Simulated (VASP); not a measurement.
# Cs8Sr8F23 (a cell with a defect) in VASP: single point with PBEsol

Aim: the single point of Cs8Sr8F23 (a cell with a defect) with PBEsol.

Everything below comes from runs of VASP 6.6.1. Logs are shortened: lines on timing, memory, paths and dates and some standing lists are left out, and cuts for length are marked.

## 1. The cell of the first run

The cell holds a defect, 39 atoms: a = 9.526 Å, b = 9.526 Å, c = 9.526 Å, α = 90.00°, β = 90.00°, γ = 90.00°.

## 2. Single point, PBEsol

INCAR reads:

```
ALGO = Normal
EDIFF = 1E-6
ENCUT = 520
GGA = PS
ISIF = 2
ISMEAR = -1
LASPH = True
LCHARG = True
LELF = True
LREAL = Auto
LVHAR = True
LWAVE = False
NBANDS = 182
NELECT = 314.0
NELM = 100
PREC = Accurate
SIGMA = 0.01
```

KPOINTS reads:

```
Automatic mesh
0
Gamma
  1 1 1
  0.25 0.25 0.25
```

POSCAR reads:

```
Cs8Sr8F23
1.0
    9.5264940000      0.0000000000      0.0000000000
    0.0000000000      9.5264940000      0.0000000000
    0.0000000000      0.0000000000      9.5264940000
Cs Sr F
8 8 23
Direct
    0.0122403064     -0.0012436604      0.0131138390
    0.0049957685     -0.0007317121      0.4898426516
   -0.0048141040      0.5068579292     -0.0122364660
   -0.0191175865      0.5013462208      0.5192274477
    0.4845204695      0.0011112207      0.0111843533
    0.4962103364      0.0015839463      0.4872863557
    0.5004738089      0.4962905565     -0.0080303389
    0.5119033098      0.4962048870      0.5230436710
    0.2491518591      0.2559744422      0.2539731750
    0.2484909813      0.2478741310      0.7498551125
    0.2490998697      0.7440710688      0.2542681281
    0.2487581241      0.7522742406      0.7493449182
    0.7502857526      0.2484065365      0.2491732317
    0.7497513341      0.2457572730      0.7510068781
    0.7485707288      0.7504953531      0.2488850392
    0.7486099451      0.7535935474      0.7500914781
   -0.0013551781      0.2180053016      0.2459709833
    0.2521867824     -0.0000224715      0.2321037299
    0.2588078287      0.2452764869      0.0000918161
   -0.0012429198      0.2669981766      0.7553416659
    0.2386525320      0.0000134758      0.7762570914
    0.2473549265      0.2068942325      0.5030372146
   -0.0025064679      0.7780253877      0.2579397176
    0.2341506426      0.7524901657     -0.0001433042
   -0.0015231124      0.7359020733      0.7391897348
    0.2583730732      0.5001183865      0.7496039787
    0.2566273854      0.7940602860      0.5027905785
    0.5010201818      0.2266367004      0.2533483613
    0.7462541524     -0.0006077230      0.2809246382
    0.7426670287      0.2219531474     -0.0006297779
    0.4995172189      0.2484226653      0.7434766541
    0.7577223354     -0.0003107179      0.7141101860
    0.7516351147      0.2780558789      0.5003568532
    0.4999684747      0.7752023896      0.2372110578
    0.7518694698      0.4994695519      0.2174230208
    0.7629860190      0.7742677803     -0.0013923147
    0.4991821504      0.7494163675      0.7599419767
    0.7426196216      0.4996762485      0.7715244838
    0.7391254964      0.7195171769      0.4997302320
```

Potentials or basis: VASP PAW PBE potentials, release 64 (Cs_sv, Sr_sv, F).

The run is started by

```console
> cat potpaw_PBE.64/Cs_sv/POTCAR potpaw_PBE.64/Sr_sv/POTCAR potpaw_PBE.64/F/POTCAR > POTCAR
> mpirun -np 1 vasp_std > vasp.out
```

OUTCAR:

```text
EDIFF = 1E-6
   ENCUT = 520
   GGA = PS
   ISIF = 2
   ISMEAR = -1
   LASPH = True
   LREAL = Auto
   NELECT = 314.0
   NELM = 100
   PREC = Accurate

 ion  position               nearest neighbor table
   1  0.012  0.999  0.013-  11 4.03   9 4.05  12 4.11  13 4.12  15 4.12  10 4.12
   2  0.005  0.999  0.490-  11 4.04   9 4.05  13 4.10  15 4.11  12 4.13  10 4.14
   3  0.995  0.507  0.988-  16 4.02  12 4.06  14 4.09  10 4.13  15 4.13
   4  0.981  0.501  0.519-  16 3.94  14 3.96  12 4.13  10 4.14  15 4.14
   5  0.485  0.001  0.011-   9 4.03  11 4.05  10 4.10  12 4.11  13 4.14  15 4.14
   6  0.496  0.002  0.487-   9 4.04  11 4.06  13 4.07  15 4.08
   7  0.500  0.496  0.992-  14 4.07  10 4.08  16 4.11  12 4.13   9 4.15  13 4.15
   8  0.512  0.496  0.523-  14 3.94  16 3.97  10 4.07  12 4.11
   9  0.249  0.256  0.254-  17 2.41  28 2.42  22 2.42  19 2.42  18 2.45   5 4.03   6 4.04   1 4.05
                             2 4.05   7 4.15  11 4.65  10 4.72  13 4.75  13 4.77  10 4.80  11 4.88
  10  0.248  0.248  0.750-  21 2.38  22 2.38  19 2.39  20 2.39  31 2.39  26 2.40   8 4.07   7 4.08
                             5 4.10   1 4.12   3 4.13   2 4.14   4 4.14  12 4.72   9 4.72  14 4.75
  11  0.249  0.744  0.254-  34 2.41  27 2.42  23 2.42  24 2.43  18 2.45   1 4.03   2 4.04   5 4.05
                             6 4.06   9 4.65  12 4.72  15 4.76  15 4.77  12 4.81   9 4.88
  12  0.249  0.752  0.749-  21 2.38  27 2.38  37 2.39  24 2.39  25 2.39  26 2.40   3 4.06   8 4.11
                             5 4.11   1 4.11   4 4.13   7 4.13   2 4.13  11 4.72  10 4.72  16 4.76
  13  0.750  0.248  0.249-  17 2.38  28 2.38  29 2.39  30 2.39  33 2.41  35 2.41   6 4.07   2 4.10
                             1 4.12   5 4.14   7 4.15  15 4.74  14 4.75   9 4.75   9 4.77  14 4.78
  14  0.750  0.246  0.751-  32 2.37  30 2.38  20 2.38  31 2.39  33 2.41  38 2.43   8 3.94   4 3.96
                             7 4.07   3 4.09  16 4.69  13 4.75  10 4.75  10 4.78  13 4.78  16 4.84
  15  0.749  0.750  0.249-  34 2.38  23 2.39  29 2.39  36 2.40  39 2.41  35 2.41   6 4.08   2 4.11
                             1 4.12   3 4.13   5 4.14   4 4.14  13 4.74  16 4.75  11 4.76  11 4.77
  16  0.749  0.754  0.750-  32 2.37  37 2.38  36 2.38  25 2.39  39 2.41  38 2.43   4 3.94   8 3.97
                             3 4.02   7 4.11  14 4.69  15 4.75  12 4.76  12 4.76  15 4.77  14 4.84
  17  0.999  0.218  0.246-  13 2.38   9 2.41
  18  0.252  1.000  0.232-  11 2.45   9 2.45
  19  0.259  0.245  0.000-  10 2.39   9 2.42
  20  0.999  0.267  0.755-  14 2.38  10 2.39
  21  0.239  0.000  0.776-  12 2.38  10 2.38
  22  0.247  0.207  0.503-  10 2.38   9 2.42
[... 15 lines left out ...]
  38  0.743  0.500  0.772-  14 2.43  16 2.43
  39  0.739  0.720  0.500-  16 2.41  15 2.41

  LATTYP: Found a simple cubic cell.
 ALAT       =     9.5264940000

  Lattice vectors:

 A1 = (   9.5264940000,   0.0000000000,   0.0000000000)
 A2 = (   0.0000000000,   9.5264940000,   0.0000000000)
 A3 = (   0.0000000000,   0.0000000000,   9.5264940000)

Analysis of symmetry for initial positions (statically):
=====================================================================
 Subroutine PRICEL returns:
 Original cell was already a primitive cell.

 Routine SETGRP: Setting up the symmetry group for a
 simple cubic supercell.

 Subroutine GETGRP returns: Found  1 space group operations
 (whereof  1 operations were pure point group operations)
 out of a pool of 48 trial point group operations.

The static configuration has the point symmetry C_1 .

Analysis of symmetry for dynamics (positions and initial velocities):
=====================================================================
 Subroutine PRICEL returns:
 Original cell was already a primitive cell.

 Routine SETGRP: Setting up the symmetry group for a
 simple cubic supercell.

 Subroutine GETGRP returns: Found  1 space group operations
 (whereof  1 operations were pure point group operations)
 out of a pool of 48 trial point group operations.

The dynamic configuration has the point symmetry C_1 .

 Subroutine INISYM returns: Found  1 space group operations
 (whereof  1 operations are pure point group operations),
 and found     1 'primitive' translations

----------------------------------------------------------------------------------------

                                     Primitive cell

  volume of cell :     864.5683

  direct lattice vectors                    reciprocal lattice vectors
     9.526494000  0.000000000  0.000000000     0.104970412  0.000000000  0.000000000
     0.000000000  9.526494000  0.000000000     0.000000000  0.104970412  0.000000000
     0.000000000  0.000000000  9.526494000     0.000000000  0.000000000  0.104970412

  length of vectors
[... 90 lines left out ...]
 Grid dimensions read from file:
 generate k-points for:    1    1    1

 Generating k-lattice:

  Cartesian coordinates                     Fractional coordinates (reciprocal lattice)
     0.104970412  0.000000000  0.000000000     1.000000000  0.000000000  0.000000000
     0.000000000  0.104970412  0.000000000     0.000000000  1.000000000  0.000000000
     0.000000000  0.000000000  0.104970412     0.000000000  0.000000000  1.000000000

  Length of vectors
     0.104970412  0.104970412  0.104970412

  Shift w.r.t. Gamma in fractional coordinates (k-lattice)
     0.250000000  0.250000000  0.250000000

 Subroutine IBZKPT returns following result:
 ===========================================

 Found      4 irreducible k-points:

 Following reciprocal coordinates:
            Coordinates               Weight
  0.250000  0.250000  0.250000      2.000000
 -0.250000  0.250000  0.250000      2.000000
 -0.250000 -0.250000  0.250000      2.000000
  0.250000 -0.250000  0.250000      2.000000
   k-points           NKPTS =      4   k-points in BZ     NKDIM =      4   number of bands    NBANDS=    182
   number of dos      NEDOS =    301   number of ions     NIONS =     39
   total plane-waves  NPLWV = 373248
   dimension x,y,z NGX =    72 NGY =   72 NGZ =   72
   dimension x,y,z NGXF=   144 NGYF=  144 NGZF=  144
   ions per type =               8   8  23
   NGX,Y,Z   is equivalent  to a cutoff of  12.56, 12.56, 12.56 a.u.
   NGXF,Y,Z  is equivalent  to a cutoff of  25.13, 25.13, 25.13 a.u.
 SYSTEM =  unknown system
   PREC   = accura    normal or accurate (medium, high low for compatibility)
   ISTART =      0    job   : 0-new  1-cont  2-samecut
   ICHARG =      2    charge: 1-file 2-atom 10-const
   ISPIN  =      1    spin polarized calculation?
   LNONCOLLINEAR =      F non collinear calculations
   LSORBIT =      F    spin-orbit coupling
   LASPH  =      T    aspherical Exc in radial PAW
   ENCUT  =  520.0 eV  38.22 Ry    6.18 a.u.  17.71 17.71 17.71*2*pi/ulx,y,z
   NELM   =    100;   NELMIN=  2; NELMDL= -5     # of ELM steps
   EDIFF  = 0.1E-05   stopping-criterion for ELM
   LREAL  =      T    real-space projection
   EDIFFG = 0.1E-04   stopping-criterion for IOM
   NSW    =      0    number of steps for IOM
   IBRION =     -1    ionic relax: 0-MD 1-quasi-New 2-CG
   NFREE  =      0    steps in history (QN), initial steepest desc. (CG)
   ISIF   =      2    stress and relaxation
   ISYM   =      2    0-nonsym 1-usesym 2-fastsym
   POTIM  = 0.5000    time-step for ionic-motion
   TEBEG  =    0.0;   TEEND  =   0.0 temperature during run
   PSTRESS=    0.0 pullay stress
   NELECT =     314.0000    total number of electrons
   NUPDOWN=      -1.0000    fix difference up-down
   EMIN   =  10.00;   EMAX   =-10.00  energy-range for DOS
   EFERMI =   0.00;   METHOD = LEGACY
   ISMEAR =    -1;   SIGMA  =   0.01  broadening in eV -4-tet -1-fermi 0-gaus
   EFERMI_NEDOS =   21; number of points for ismear=-14 and -15
   IALGO  =     38    algorithm
   IMIX   =      4    mixing-type and parameters
     AMIX     =   0.40;   BMIX     =  1.00
     AMIX_MAG =   1.60;   BMIX_MAG =  1.00
  volume/ion in A,a.u.               =      22.17       149.60
  Fermi-wavevector in a.u.,A,eV,Ry     =   1.168024  2.207245 18.562144  1.364279
  Thomas-Fermi vector in A             =   2.304516
   LORBIT       =      0    0 simple, 1 ext, 2 COOP (PROOUT), +10 PAW based schemes
   GGA     = PS    functional components
   LHFCALC =     F    Hartree Fock is set to
   AEXX    =    0.0000 exact exchange contribution
   IVDW    =     0    specifies the selected vdW correction
   LEPSILON=     F    determine dielectric tensor
   LRPA    =     F    only Hartree local field effects (RPA)
 non-spin polarized calculation
  energy-cutoff  :      520.00
  volume of cell :      864.57
 maximum number of plane-waves:     23294
 NGX is ok and might be reduce to    70
   NGX = 35   NGY = 35   NGZ = 35

 number of electron     313.9999927 magnetization

 Free energy of the ion-electron system (eV)
  ---------------------------------------------------
  ext. energy  EPLUGINS =         0.00000000
  ---------------------------------------------------
  free energy    TOTEN  =      -194.01748348 eV

  energy without entropy =     -194.01748348  energy(sigma->0) =     -194.01748348

 E-fermi :   3.7149     XC(G=0):  -8.7664

 val. band max:        3.4628325253   @ k =   0.2500  -0.2500   0.2500
 cond. band min:       4.6010085296   @ k =   0.2500   0.2500   0.2500
 fundamental gap:      1.1381760043
 Fermi energy:         3.7148898186

 k-point     1 :       0.2500    0.2500    0.2500
  band No.  band energies     occupation
      1     -32.4799      2.00000
      2     -32.4711      2.00000
      3     -32.3709      2.00000
      4     -32.3613      2.00000
      5     -32.3547      2.00000
      6     -32.3463      2.00000
[... 677 lines left out ...]
    168       5.9859      0.00000
    169       6.0784      0.00000
 [bands above 169 left out]

------------------------ aborting loop because EDIFF is reached ----------------------------------------

  FORCE on cell =-STRESS in cart. coord.  units (eV):
  Direction    XX          YY          ZZ          XY          YZ          ZX
  --------------------------------------------------------------------------------------
  -------------------------------------------------------------------------------------
  Total        4.1807241      4.4158932      3.2774737     -0.0272165     -0.0428835     -0.0948153
  in kB        7.7475217      8.1833260      6.0736604     -0.0504363     -0.0794696     -0.1757073
  external PRESSURE =       7.3348360 kB  Pullay stress =       0.0000000 kB

 VOLUME and BASIS-vectors are now :
 -----------------------------------------------------------------------------
  energy-cutoff  :      520.00
  volume of cell :      864.57
      direct lattice vectors                 reciprocal lattice vectors
     9.526494000  0.000000000  0.000000000     0.104970412  0.000000000  0.000000000
     0.000000000  9.526494000  0.000000000     0.000000000  0.104970412  0.000000000
     0.000000000  0.000000000  9.526494000     0.000000000  0.000000000  0.104970412

 POSITION                                       TOTAL-FORCE (eV/Angst)
 -----------------------------------------------------------------------------------
      0.11661      9.51465      0.12493         0.034602     -0.009647      0.039413
      0.04759      9.51952      4.66648         0.020542     -0.004017     -0.039783
      9.48063      4.82858      9.40992        -0.012295      0.009940     -0.011363
      9.34437      4.77607      4.94642        -0.020370     -0.002579      0.019138
      4.61578      0.01059      0.10655        -0.034405      0.015073      0.038441
      4.72714      0.01509      4.64213        -0.018914      0.004878     -0.029650
[... 31 lines left out ...]
      7.07456      4.76016      7.34992         0.004491      0.001704      0.006284
      7.04127      6.85448      4.76068         0.008318     -0.036030      0.002394
 -----------------------------------------------------------------------------------
    total drift:                               -0.012773      0.001535     -0.006259

  FREE ENERGIE OF THE ION-ELECTRON SYSTEM (eV)
  ---------------------------------------------------
  free  energy   TOTEN  =      -194.0174834777 eV

  energy  without entropy=     -194.0174834777  energy(sigma->0) =     -194.01748348
```

It took 32 min on 1 thread of AMD EPYC 7R43 (Zen 3), shared host; peak memory 0.91 GiB.

Results:

```
Free energy   : -194.0175 eV
Largest force : 0.110 eV/Å
```

Forces in eV/Å, atoms in the order of the input:
```
Cs   0.035 -0.010  0.039
Cs   0.021 -0.004 -0.040
Cs  -0.012  0.010 -0.011
Cs  -0.020 -0.003  0.019
Cs  -0.034  0.015  0.038
Cs  -0.019  0.005 -0.030
Cs   0.012 -0.007 -0.028
Cs   0.016 -0.006  0.031
Sr  -0.007 -0.109 -0.017
Sr   0.017 -0.013  0.020
Sr  -0.018  0.102 -0.037
Sr   0.007  0.013  0.023
Sr  -0.002 -0.003 -0.011
Sr  -0.020  0.001  0.002
Sr   0.008  0.008 -0.012
Sr   0.002 -0.003  0.002
F    0.020  0.003  0.008
F    0.002 -0.007 -0.012
F    0.012  0.024  0.046
F   -0.009  0.024 -0.009
F   -0.006 -0.001  0.016
F   -0.003 -0.006 -0.038
F    0.025  0.001  0.015
F   -0.004 -0.018  0.046
F   -0.021 -0.029 -0.017
F    0.007 -0.004 -0.011
F    0.003  0.004 -0.033
F   -0.029 -0.006  0.002
F    0.003 -0.003  0.028
F   -0.006 -0.009  0.000
F    0.014  0.014 -0.005
F    0.003 -0.001 -0.029
F    0.005  0.044 -0.001
F   -0.023  0.004 -0.014
F    0.001 -0.003 -0.012
F    0.006  0.006  0.009
F    0.003 -0.003  0.012
F    0.004  0.002  0.006
F    0.008 -0.036  0.002
```

Levels at points of the mesh, in eV from the Fermi level:
| k point | band 153 | band 154 | band 155 | band 156 | band 157 | band 158 | band 159 | band 160 | band 161 | band 162 |
| --- | --- | --- | --- | --- | --- | --- | --- | --- | --- | --- |
| (0.25, 0.25, 0.25) | -6.15 | -6.13 | -5.95 | -5.94 | -0.25 | 0.89 | 1.27 | 1.40 | 1.79 | 1.88 |

Caveat: the cell carries a net charge on a neutralising background, which shifts energy and pressure; the cell is charged against a uniform background, so pressure and absolute levels hang on convention; the PAW data sets were made with another functional, which shifts forces and pressure a little; spin-orbit coupling is left out, which moves the levels of the heavy elements.
